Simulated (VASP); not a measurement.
# HfOs (P4/mmm) in VASP: notebook

The runs below take HfOs through single point, with r2SCAN.

Program: VASP 6.6.1. These are calculated values, not measurements. Logs are shortened: lines on timing, memory, paths and dates and some standing lists are left out, and cuts for length are marked.

**1. The cell of the first run**

Symmetry: P4/mmm, No. 123, tetragonal system. The conventional cell has a = 3.142 Å, b = 3.142 Å, c = 3.190 Å, α = 90.00°, β = 90.00°, γ = 90.00°. Hf (site symmetry 4/mmm) has 8 Os at 2.74 Å and 6 Hf at 3.14 to 3.19 Å within 3.6 Å. Within 3.6 Å of Os (site symmetry 4/mmm) lie 8 Hf at 2.74 Å and 6 Os at 3.14 to 3.19 Å.

**2. Single point, r2SCAN (strain -0.030 along x and y, -0.015 along z)**

File POSCAR:

```
HfOs
1.0
    3.1418300000      0.0000000000      0.0000000000
    0.0000000000      3.1418300000      0.0000000000
    0.0000000000      0.0000000000      3.1904150000
Hf Os
1 1
Direct
    0.0000000000      0.0000000000      0.0000000000
    0.5000000000      0.5000000000      0.5000000000
```

File INCAR.step1:

```
SYSTEM = HfOs
ALGO = Normal
EDIFF = 1E-4
ENCUT = 520
GGA = PE
ISMEAR = 0
LASPH = .True.
LCHARG = .False.
LREAL = .False.
LWAVE = .True.
NBANDS = 16
NELM = 100
PREC = Accurate
SIGMA = 0.15
```

File INCAR.step2:

```
SYSTEM = HfOs
ALGO = Normal
EDIFF = 1E-6
ENCUT = 520
ISIF = 2
ISMEAR = 0
ISTART = 1
LASPH = .True.
LCHARG = .False.
LMIXTAU = .True.
LREAL = .False.
LWAVE = .False.
METAGGA = R2SCAN
NBANDS = 16
NELM = 100
PREC = Accurate
SIGMA = 0.15
```

File KPOINTS:

```
k-points
0
Gamma
  14 14 14
  0 0 0
```

Potentials or basis: VASP PAW PBE potentials, release 64 (Hf_pv, Os).

Started as:

```bash
cat potpaw_PBE.64/Hf_pv/POTCAR potpaw_PBE.64/Os/POTCAR > POTCAR
cp INCAR.step1 INCAR
mpirun -np 1 vasp_std > vasp.out
cp INCAR.step2 INCAR
mpirun -np 1 vasp_std > vasp.out
```

OUTCAR:

```text
SYSTEM = HfOs
   EDIFF = 1E-6
   ENCUT = 520
   ISIF = 2
   ISMEAR = 0
   ISTART = 1
   LASPH = .True.
   LREAL = .False.
   METAGGA = R2SCAN
   NELM = 100
   PREC = Accurate

 ion  position               nearest neighbor table
   1  0.000  0.000  0.000-   2 2.74   2 2.74   2 2.74   2 2.74   2 2.74   2 2.74   2 2.74   2 2.74

   2  0.500  0.500  0.500-   1 2.74   1 2.74   1 2.74   1 2.74   1 2.74   1 2.74   1 2.74   1 2.74

  LATTYP: Found a simple tetragonal cell.
 ALAT       =     3.1418300000
 C/A-ratio  =     1.0154639175

  Lattice vectors:

 A1 = (   3.1418300000,   0.0000000000,   0.0000000000)
 A2 = (   0.0000000000,   3.1418300000,   0.0000000000)
 A3 = (   0.0000000000,   0.0000000000,   3.1904150000)

Analysis of symmetry for initial positions (statically):
=====================================================================
 Subroutine PRICEL returns:
 Original cell was already a primitive cell.

 Routine SETGRP: Setting up the symmetry group for a
 simple tetragonal supercell.

 Subroutine GETGRP returns: Found 16 space group operations
 (whereof 16 operations were pure point group operations)
 out of a pool of 16 trial point group operations.

The static configuration has the point symmetry D_4h.

Analysis of symmetry for dynamics (positions and initial velocities):
=====================================================================
 Subroutine PRICEL returns:
 Original cell was already a primitive cell.

 Routine SETGRP: Setting up the symmetry group for a
 simple tetragonal supercell.

 Subroutine GETGRP returns: Found 16 space group operations
 (whereof 16 operations were pure point group operations)
 out of a pool of 16 trial point group operations.

The dynamic configuration has the point symmetry D_4h.

 Subroutine INISYM returns: Found 16 space group operations
 (whereof 16 operations are pure point group operations),
 and found     1 'primitive' translations

----------------------------------------------------------------------------------------

                                     Primitive cell

  volume of cell :      31.4929

  direct lattice vectors                    reciprocal lattice vectors
     3.141830000  0.000000000  0.000000000     0.318285840  0.000000000  0.000000000
     0.000000000  3.141830000  0.000000000     0.000000000  0.318285840  0.000000000
     0.000000000  0.000000000  3.190415000     0.000000000  0.000000000  0.313438847

  length of vectors
     3.141830000  3.141830000  3.190415000     0.318285840  0.318285840  0.313438847

[... 82 lines left out ...]
   EDIFFG = 0.1E-04   stopping-criterion for IOM
   NSW    =      0    number of steps for IOM
   IBRION =     -1    ionic relax: 0-MD 1-quasi-New 2-CG
   NFREE  =      0    steps in history (QN), initial steepest desc. (CG)
   ISIF   =      2    stress and relaxation
   ISYM   =      2    0-nonsym 1-usesym 2-fastsym
   POTIM  = 0.5000    time-step for ionic-motion
   TEBEG  =    0.0;   TEEND  =   0.0 temperature during run
   PSTRESS=    0.0 pullay stress
   NELECT =      18.0000    total number of electrons
   NUPDOWN=      -1.0000    fix difference up-down
   EMIN   =  10.00;   EMAX   =-10.00  energy-range for DOS
   EFERMI =   0.00;   METHOD = LEGACY
   ISMEAR =     0;   SIGMA  =   0.15  broadening in eV -4-tet -1-fermi 0-gaus
   EFERMI_NEDOS =   21; number of points for ismear=-14 and -15
   IALGO  =     38    algorithm
   IMIX   =      4    mixing-type and parameters
     AMIX     =   0.40;   BMIX     =  1.00
     AMIX_MAG =   1.60;   BMIX_MAG =  1.00
  volume/ion in A,a.u.               =      15.75       106.26
  Fermi-wavevector in a.u.,A,eV,Ry     =   1.358610  2.567401 25.113922  1.845821
  Thomas-Fermi vector in A             =   2.485429
   LORBIT       =      0    0 simple, 1 ext, 2 COOP (PROOUT), +10 PAW based schemes
   METAGGA = R2SCAN    functional components
   LHFCALC =     F    Hartree Fock is set to
   AEXX    =    0.0000 exact exchange contribution
   IVDW    =     0    specifies the selected vdW correction
   LEPSILON=     F    determine dielectric tensor
   LRPA    =     F    only Hartree local field effects (RPA)
 non-spin polarized calculation
 Gauss-broadening in eV      SIGMA  =   0.15
  energy-cutoff  :      520.00
  volume of cell :       31.49
 maximum number of plane-waves:       876
 NGX is ok and might be reduce to    24
   NGX = 11   NGY = 11   NGZ = 11

 number of electron      17.9999998 magnetization

 Free energy of the ion-electron system (eV)
  ---------------------------------------------------
  ext. energy  EPLUGINS =         0.00000000
  ---------------------------------------------------
  free energy    TOTEN  =       -99.66591103 eV

  energy without entropy =      -99.66356193  energy(sigma->0) =      -99.66473648

 E-fermi :   7.7600     XC(G=0): -14.2962

 val. band max:        7.7583431729   @ k =   0.4286   0.1429   0.5000
 cond. band min:       7.7837733448   @ k =   0.5000   0.1429   0.4286
 fundamental gap:      0.0254301719
 Fermi energy:         7.7600027539

 k-point     1 :       0.0000    0.0000    0.0000
  band No.  band energies     occupation
      1     -23.5443      2.00000
      2     -23.5240      2.00000
      3     -23.5240      2.00000
      4      -2.0793      2.00000
      5       1.6650      2.00000
      6       1.7160      2.00000
[... 433 lines left out ...]
      3     -23.5077      2.00000
      4       1.1493      2.00000
      5       2.7616      2.00000
      6       4.2416      2.00000
[... 8 lines left out ...]
     15      15.2302      0.00000
     16      20.0921      0.00000

 [... further k-points ...]

------------------------ aborting loop because EDIFF is reached ----------------------------------------

  FORCE on cell =-STRESS in cart. coord.  units (eV):
  Direction    XX          YY          ZZ          XY          YZ          ZX
  --------------------------------------------------------------------------------------
  -------------------------------------------------------------------------------------
  Total        4.6484148      4.6484148      3.5438537      0.0000000     -0.0000000     -0.0000000
  in kB      236.4846292    236.4846292    180.2909054      0.0000000     -0.0000000     -0.0000000
  external PRESSURE =     217.7533879 kB  Pullay stress =       0.0000000 kB

 VOLUME and BASIS-vectors are now :
 -----------------------------------------------------------------------------
  energy-cutoff  :      520.00
  volume of cell :       31.49
      direct lattice vectors                 reciprocal lattice vectors
     3.141830000  0.000000000  0.000000000     0.318285840  0.000000000  0.000000000
     0.000000000  3.141830000  0.000000000     0.000000000  0.318285840  0.000000000
     0.000000000  0.000000000  3.190415000     0.000000000  0.000000000  0.313438847

 POSITION                                       TOTAL-FORCE (eV/Angst)
 -----------------------------------------------------------------------------------
      0.00000      0.00000      0.00000         0.000000      0.000000      0.000000
      1.57092      1.57092      1.59521         0.000000      0.000000      0.000000
 -----------------------------------------------------------------------------------
    total drift:                                0.000000      0.000000     -0.000000

  FREE ENERGIE OF THE ION-ELECTRON SYSTEM (eV)
  ---------------------------------------------------
  free  energy   TOTEN  =       -99.6659110291 eV

  energy  without entropy=      -99.6635619298  energy(sigma->0) =      -99.66473648
```

OSZICAR.step1:

```text
N       E                     dE             d eps       ncg     rms          rms(c)
DAV:   1     0.731181364611E+02    0.73118E+02   -0.92423E+03  9216   0.108E+03
DAV:   2    -0.201465931896E+02   -0.93265E+02   -0.84929E+02 10856   0.292E+02
DAV:   3    -0.231649179540E+02   -0.30183E+01   -0.29753E+01 11808   0.395E+01
DAV:   4    -0.231893243775E+02   -0.24406E-01   -0.24399E-01 11104   0.419E+00
DAV:   5    -0.231896385764E+02   -0.31420E-03   -0.31418E-03 12056   0.388E-01    0.766E+01
DAV:   6    -0.225979494939E+02    0.59169E+00   -0.74459E-01 12880   0.638E+00    0.416E+01
DAV:   7    -0.224396645583E+02    0.15828E+00   -0.70528E-01 12048   0.612E+00    0.117E+01
DAV:   8    -0.223733476615E+02    0.66317E-01   -0.21195E-01 12280   0.376E+00    0.165E+00
DAV:   9    -0.223702389819E+02    0.31087E-02   -0.20165E-02 12064   0.111E+00    0.991E-01
DAV:  10    -0.223701484755E+02    0.90506E-04   -0.33663E-04 11152   0.152E-01
   1 F= -.22370148E+02 E0= -.22368662E+02  d E =-.297350E-02
```

It took 3.2 min on 1 thread of Intel Xeon Platinum 8488C (Sapphire Rapids), shared host; peak memory 0.27 GiB.

Results:

```
Free energy            : -99.6659 eV
Pressure               : 21.8 GPa
Band gap on the k mesh : zero (bands 9 and 10 overlap by 1.96 eV)
```

Stress tensor (GPa, compression positive):
```
23.65  0.00  0.00
 0.00 23.65  0.00
 0.00  0.00 18.03
```

Levels at points of the mesh, in eV from the Fermi level:
```
           k point  band 6  band 7  band 8  band 9  band 10  band 11  band 12  band 13
(0.00, 0.00, 0.00)   -6.04   -1.89   -1.89   -1.71     2.88     3.15     6.89     6.92
(0.50, 0.00, 0.00)   -4.07   -2.17   -2.04   -1.05    -0.86     1.37     1.59     1.63
(0.50, 0.50, 0.00)   -4.03   -4.03    0.95    1.11     1.11     1.21     4.02     7.08
(0.00, 0.00, 0.50)   -4.11   -2.02   -2.02   -1.14    -0.75     1.28     1.66     1.66
(0.50, 0.00, 0.50)   -3.83   -3.83    0.73    0.97     0.98     1.07     3.69     6.93
(0.50, 0.50, 0.50)   -3.62   -2.42   -2.29   -2.29     0.91     1.06     5.18     7.15
```

Caveat: the cell differs from its parent crystal (strain -0.030 along x and y, -0.015 along z); the stress differs along the axes, from 18 to 24 GPa; the PAW data sets were made with another functional, which shifts forces and pressure a little; spin-orbit coupling is left out, which moves the levels of the heavy elements.

[end of part 1 of 3]

The gap in the log of VASP goes by the Fermi energy; the results here count the filled bands.